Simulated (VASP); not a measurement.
# BaGaGeH (P3m1) in VASP: further runs

The runs below take BaGaGeH through single point, with PBE.

Everything below comes from runs of VASP 6.6.1. Logs are shortened: lines on timing, memory, paths and dates and some standing lists are left out, and cuts for length are marked.

## Step 1: Starting point

The structure is trigonal, space group P3m1 (No. 156). Conventional cell: a = 4.334 Å, b = 4.334 Å, c = 5.189 Å, α = 90.00°, β = 90.00°, γ = 120.00°. Ba (site symmetry 3m) is surrounded by 3 H at 2.62 Å. Ge (site symmetry 3m) has 3 Ga at 2.56 Å as nearest neighbours. Ga (site symmetry 3m) has 1 H at 1.71 Å as nearest neighbours. H (site symmetry 3m) is surrounded by 1 Ga at 1.71 Å.

## Step 2: Single point, PBE

INCAR reads:

```
PREC = Accurate ; ENCUT = 520
EDIFF = 1E-7 ; ISMEAR = 0
SIGMA = 0.02 ; LREAL = False
LASPH = True ; NELM = 100
ALGO = Fast ; ISIF = 2
LWAVE = False ; LCHARG = False
GGA = PE ; NBANDS = 27
```

KPOINTS reads:

```
regular mesh
0
Gamma
  9 9 6
```

POSCAR reads:

```
BaGaGeH
1.0
    4.3344000000      0.0000000000      0.0000000000
   -2.1672000000      3.7537005102      0.0000000000
    0.0000000000      0.0000000000      5.1895000000
Ba Ge Ga H
1 1 1 1
Direct
    0.0000000000      0.0000000000      0.0192696792
    0.3333333333      0.6666666667      0.4437000000
    0.6666666667      0.3333333333      0.5432000000
    0.6666666667      0.3333333333      0.8730000000
```

Potentials or basis: VASP PAW PBE potentials, release 64 (Ba_sv, Ge_d, Ga_d, H).

Launch:

```
$ cat potpaw_PBE.64/Ba_sv/POTCAR potpaw_PBE.64/Ge_d/POTCAR potpaw_PBE.64/Ga_d/POTCAR potpaw_PBE.64/H/POTCAR > POTCAR
$ mpirun -np 1 vasp_std > vasp.out
```

OUTCAR:

```text
PREC = Accurate
   ENCUT = 520
   EDIFF = 1E-7
   ISMEAR = 0
   LREAL = False
   LASPH = True
   NELM = 100
   ISIF = 2
   GGA = PE

 ion  position               nearest neighbor table
   1  0.000  0.000  0.019-   4 2.62   4 2.62   4 2.62   2 3.33   2 3.33   2 3.33   3 3.52   3 3.52
                             3 3.52   3 3.70   3 3.70   3 3.70
   2  0.333  0.667  0.444-   3 2.56   3 2.56   3 2.56   1 3.33   1 3.33   1 3.33
   3  0.667  0.333  0.543-   4 1.71   2 2.56   2 2.56   2 2.56   1 3.52   1 3.52   1 3.52   1 3.70
                             1 3.70   1 3.70
   4  0.667  0.333  0.873-   3 1.71   1 2.62   1 2.62   1 2.62

  LATTYP: Found a hexagonal cell.
 ALAT       =     4.3344000000
 C/A-ratio  =     1.1972822075

  Lattice vectors:

 A1 = (   4.3344000000,   0.0000000000,   0.0000000000)
 A2 = (  -2.1672000000,   3.7537005102,   0.0000000000)
 A3 = (   0.0000000000,   0.0000000000,   5.1895000000)

Analysis of symmetry for initial positions (statically):
=====================================================================
 Subroutine PRICEL returns:
 Original cell was already a primitive cell.

 Routine SETGRP: Setting up the symmetry group for a
 hexagonal supercell.

 Subroutine GETGRP returns: Found  6 space group operations
 (whereof  6 operations were pure point group operations)
 out of a pool of 24 trial point group operations.

The static configuration has the point symmetry C_3v.

Analysis of symmetry for dynamics (positions and initial velocities):
=====================================================================
 Subroutine PRICEL returns:
 Original cell was already a primitive cell.

 Routine SETGRP: Setting up the symmetry group for a
 hexagonal supercell.

 Subroutine GETGRP returns: Found  6 space group operations
 (whereof  6 operations were pure point group operations)
 out of a pool of 24 trial point group operations.

The dynamic configuration has the point symmetry C_3v.

 Subroutine INISYM returns: Found  6 space group operations
 (whereof  6 operations are pure point group operations),
 and found     1 'primitive' translations

----------------------------------------------------------------------------------------

                                     Primitive cell

  volume of cell :      84.4334

  direct lattice vectors                    reciprocal lattice vectors
     4.334400000  0.000000000  0.000000000     0.230712440  0.133201889  0.000000000
    -2.167200000  3.753700510  0.000000000     0.000000000  0.266403779  0.000000000
     0.000000000  0.000000000  5.189500000     0.000000000  0.000000000  0.192696792

  length of vectors
     4.334400000  4.334400000  5.189500000     0.266403779  0.266403779  0.192696792

  position of ions in fractional coordinates (direct lattice)
     0.000000000  0.000000000  0.019269679
     0.333333333  0.666666667  0.443700000
     0.666666667  0.333333333  0.543200000
     0.666666667  0.333333333  0.873000000

  ion indices of the primitive-cell ions
   primitive index   ion index
                 1           1
                 2           2
                 3           3
                 4           4

----------------------------------------------------------------------------------------

 KPOINTS: regular mesh

Automatic generation of k-mesh.
 Grid dimensions read from file:
 generate k-points for:    9    9    6

 Generating k-lattice:

  Cartesian coordinates                     Fractional coordinates (reciprocal lattice)
     0.025634716  0.014800210  0.000000000     0.111111111 -0.000000000  0.000000000
     0.000000000  0.029600420  0.000000000     0.000000000  0.111111111  0.000000000
     0.000000000  0.000000000  0.032116132     0.000000000  0.000000000  0.166666667

  Length of vectors
     0.029600420  0.029600420  0.032116132

  Shift w.r.t. Gamma in fractional coordinates (k-lattice)
     0.000000000  0.000000000  0.000000000

 Subroutine IBZKPT returns following result:
 ===========================================

 Found     62 irreducible k-points:

 Following reciprocal coordinates:
            Coordinates               Weight
  0.000000  0.000000  0.000000      1.000000
  0.111111  0.000000  0.000000      6.000000
  0.222222 -0.000000  0.000000      6.000000
  0.333333 -0.000000  0.000000      6.000000
  0.444444 -0.000000  0.000000      6.000000
  0.111111  0.111111  0.000000      6.000000
[... 16 lines left out ...]
  0.222222  0.111111  0.166667     12.000000
 -0.111111  0.333333  0.166667     12.000000
 [... further k-points ...]
   k-points           NKPTS =     62   k-points in BZ     NKDIM =     62   number of bands    NBANDS=     27
   number of dos      NEDOS =    301   number of ions     NIONS =      4
   total plane-waves  NPLWV =  40960
   dimension x,y,z NGX =    32 NGY =   32 NGZ =   40
   dimension x,y,z NGXF=    64 NGYF=   64 NGZF=   80
   ions per type =               1   1   1   1
   NGX,Y,Z   is equivalent  to a cutoff of  12.27, 12.27, 12.81 a.u.
   NGXF,Y,Z  is equivalent  to a cutoff of  24.55, 24.55, 25.63 a.u.
 SYSTEM =  unknown system
   PREC   = accura    normal or accurate (medium, high low for compatibility)
   ISTART =      0    job   : 0-new  1-cont  2-samecut
   ICHARG =      2    charge: 1-file 2-atom 10-const
   ISPIN  =      1    spin polarized calculation?
   LNONCOLLINEAR =      F non collinear calculations
   LSORBIT =      F    spin-orbit coupling
   LASPH  =      T    aspherical Exc in radial PAW
   ENCUT  =  520.0 eV  38.22 Ry    6.18 a.u.   8.06  8.06  9.65*2*pi/ulx,y,z
   NELM   =    100;   NELMIN=  2; NELMDL= -5     # of ELM steps
   EDIFF  = 0.1E-06   stopping-criterion for ELM
   LREAL  =      F    real-space projection
   EDIFFG = 0.1E-05   stopping-criterion for IOM
   NSW    =      0    number of steps for IOM
   IBRION =     -1    ionic relax: 0-MD 1-quasi-New 2-CG
   NFREE  =      0    steps in history (QN), initial steepest desc. (CG)
   ISIF   =      2    stress and relaxation
   ISYM   =      2    0-nonsym 1-usesym 2-fastsym
   POTIM  = 0.5000    time-step for ionic-motion
   TEBEG  =    0.0;   TEEND  =   0.0 temperature during run
   PSTRESS=    0.0 pullay stress
   NELECT =      38.0000    total number of electrons
   NUPDOWN=      -1.0000    fix difference up-down
   EMIN   =  10.00;   EMAX   =-10.00  energy-range for DOS
   EFERMI =   0.00;   METHOD = LEGACY
   ISMEAR =     0;   SIGMA  =   0.02  broadening in eV -4-tet -1-fermi 0-gaus
   EFERMI_NEDOS =   21; number of points for ismear=-14 and -15
   IALGO  =     68    algorithm
   IMIX   =      4    mixing-type and parameters
     AMIX     =   0.40;   BMIX     =  1.00
     AMIX_MAG =   1.60;   BMIX_MAG =  1.00
  volume/ion in A,a.u.               =      21.11       142.45
  Fermi-wavevector in a.u.,A,eV,Ry     =   1.254579  2.370810 21.415139  1.573968
  Thomas-Fermi vector in A             =   2.388377
   LORBIT       =      0    0 simple, 1 ext, 2 COOP (PROOUT), +10 PAW based schemes
   GGA     = PE    functional components
   LHFCALC =     F    Hartree Fock is set to
   AEXX    =    0.0000 exact exchange contribution
   IVDW    =     0    specifies the selected vdW correction
   LEPSILON=     F    determine dielectric tensor
   LRPA    =     F    only Hartree local field effects (RPA)
 non-spin polarized calculation
 RMM-DIIS sequential band-by-band and
 Gauss-broadening in eV      SIGMA  =   0.02
  energy-cutoff  :      520.00
  volume of cell :       84.43
 maximum number of plane-waves:      2292
   NGX = 17   NGY = 17   NGZ = 19

 number of electron      38.0000000 magnetization

 Free energy of the ion-electron system (eV)
  ---------------------------------------------------
  ext. energy  EPLUGINS =         0.00000000
  ---------------------------------------------------
  free energy    TOTEN  =       -14.63644455 eV

  energy without entropy =      -14.63644455  energy(sigma->0) =      -14.63644455

 E-fermi :   3.8393     XC(G=0):  -9.7299

 val. band max:        3.7107635463   @ k =   0.0000   0.0000   0.5000
 cond. band min:       3.9717499042   @ k =   0.0000   0.0000   0.5000
 fundamental gap:      0.2609863579
 Fermi energy:         3.8393402899

 k-point     1 :       0.0000    0.0000    0.0000
  band No.  band energies     occupation
      1     -23.8277      2.00000
      2     -20.0335      2.00000
      3     -20.0335      2.00000
      4     -19.9748      2.00000
      5     -19.9748      2.00000
      6     -19.9617      2.00000
[... 19 lines left out ...]
     26       8.1402      0.00000
     27       8.5240      0.00000

 k-point     2 :       0.1111    0.0000    0.0000
  band No.  band energies     occupation
      1     -23.8221      2.00000
      2     -20.0336      2.00000
      3     -20.0332      2.00000
      4     -19.9749      2.00000
      5     -19.9748      2.00000
      6     -19.9615      2.00000
[... 19 lines left out ...]
     26       8.4884      0.00000
     27       8.6596      0.00000

 k-point     3 :       0.2222   -0.0000    0.0000
  band No.  band energies     occupation
      1     -23.8079      2.00000
      2     -20.0339      2.00000
      3     -20.0325      2.00000
      4     -19.9752      2.00000
      5     -19.9749      2.00000
      6     -19.9609      2.00000
[... 19 lines left out ...]
     26       9.3167      0.00000
     27       9.9109      0.00000

 k-point     4 :       0.3333   -0.0000    0.0000
  band No.  band energies     occupation
      1     -23.7916      2.00000
      2     -20.0341      2.00000
      3     -20.0317      2.00000
      4     -19.9755      2.00000
      5     -19.9749      2.00000
      6     -19.9603      2.00000
[... 19 lines left out ...]
     26      10.5674      0.00000
     27      11.4648      0.00000

 k-point     5 :       0.4444   -0.0000    0.0000
  band No.  band energies     occupation
      1     -23.7809      2.00000
      2     -20.0343      2.00000
      3     -20.0311      2.00000
      4     -19.9757      2.00000
      5     -19.9749      2.00000
      6     -19.9599      2.00000
[... 19 lines left out ...]
     26      11.2280      0.00000
     27      12.3640      0.00000

 k-point     6 :       0.1111    0.1111    0.0000
  band No.  band energies     occupation
      1     -23.8122      2.00000
      2     -20.0337      2.00000
      3     -20.0328      2.00000
      4     -19.9751      2.00000
      5     -19.9748      2.00000
      6     -19.9611      2.00000
[... 444 lines left out ...]
      1     -23.7803      2.00000
      2     -20.0343      2.00000
      3     -20.0311      2.00000
      4     -19.9755      2.00000
      5     -19.9750      2.00000
      6     -19.9598      2.00000
[... 19 lines left out ...]
     26      10.9477      0.00000
     27      11.7625      0.00000

 k-point    22 :       0.1111    0.1111    0.1667
  band No.  band energies     occupation
      1     -23.8114      2.00000
      2     -20.0337      2.00000
      3     -20.0328      2.00000
      4     -19.9750      2.00000
      5     -19.9749      2.00000
      6     -19.9610      2.00000
[... 19 lines left out ...]
     26       8.6046      0.00000
     27      10.0812      0.00000

 k-point    23 :       0.2222    0.1111    0.1667
  band No.  band energies     occupation
      1     -23.7962      2.00000
      2     -20.0339      2.00000
      3     -20.0321      2.00000
      4     -19.9753      2.00000
      5     -19.9749      2.00000
      6     -19.9605      2.00000
[... 19 lines left out ...]
     26       9.7921      0.00000
     27      11.2479      0.00000

 k-point    24 :      -0.1111    0.3333    0.1667
  band No.  band energies     occupation
      1     -23.7962      2.00000
      2     -20.0339      2.00000
      3     -20.0321      2.00000
      4     -19.9753      2.00000
      5     -19.9749      2.00000
      6     -19.9605      2.00000
[... 19 lines left out ...]
     26       9.1031      0.00000
     27      10.6757      0.00000

 [... further k-points ...]

------------------------ aborting loop because EDIFF is reached ----------------------------------------

  FORCE on cell =-STRESS in cart. coord.  units (eV):
  Direction    XX          YY          ZZ          XY          YZ          ZX
  --------------------------------------------------------------------------------------
  -------------------------------------------------------------------------------------
  Total        1.0604444      1.0604444      0.9319996      0.0000000     -0.0000000      0.0000000
  in kB       20.1226117     20.1226117     17.6852905      0.0000000     -0.0000000      0.0000000
  external PRESSURE =      19.3101713 kB  Pullay stress =       0.0000000 kB

 VOLUME and BASIS-vectors are now :
 -----------------------------------------------------------------------------
  energy-cutoff  :      520.00
  volume of cell :       84.43
      direct lattice vectors                 reciprocal lattice vectors
     4.334400000  0.000000000  0.000000000     0.230712440  0.133201889  0.000000000
    -2.167200000  3.753700510  0.000000000     0.000000000  0.266403779  0.000000000
     0.000000000  0.000000000  5.189500000     0.000000000  0.000000000  0.192696792

 POSITION                                       TOTAL-FORCE (eV/Angst)
 -----------------------------------------------------------------------------------
      0.00000      0.00000      0.10000         0.000000     -0.000000     -0.401603
     -0.00000      2.50247      2.30258        -0.000000      0.000000      0.112617
      2.16720      1.25123      2.81894         0.000000     -0.000000      0.153927
      2.16720      1.25123      4.53043         0.000000     -0.000000      0.135059
 -----------------------------------------------------------------------------------
    total drift:                                0.000005     -0.000003      0.000462

  FREE ENERGIE OF THE ION-ELECTRON SYSTEM (eV)
  ---------------------------------------------------
  free  energy   TOTEN  =       -14.6364445538 eV

  energy  without entropy=      -14.6364445538  energy(sigma->0) =      -14.63644455
```

Wall time 3.7 min (1 thread of Intel Xeon Platinum 8559C (Emerald Rapids), shared host); peak memory 0.31 GiB.

Results:

- Free energy: -14.6364 eV
- Pressure: 1.9 GPa
- Largest force: 0.402 eV/Å
- Band gap on the k mesh: 0.26 eV, direct

Forces in eV/Å, atoms in the order of the input:
```
Ba   0.000  0.000 -0.402
Ge   0.000  0.000  0.113
Ga   0.000  0.000  0.154
H    0.000  0.000  0.135
```

Stress tensor (GPa, compression positive):
```
2.01 0.00 0.00
0.00 2.01 0.00
0.00 0.00 1.77
```

Caveat: spin-orbit coupling is left out, which moves the levels of the heavy elements; an odd mesh through Γ misses points on the zone boundary, where band edges often lie.

(Continued in part 2 of 2.)
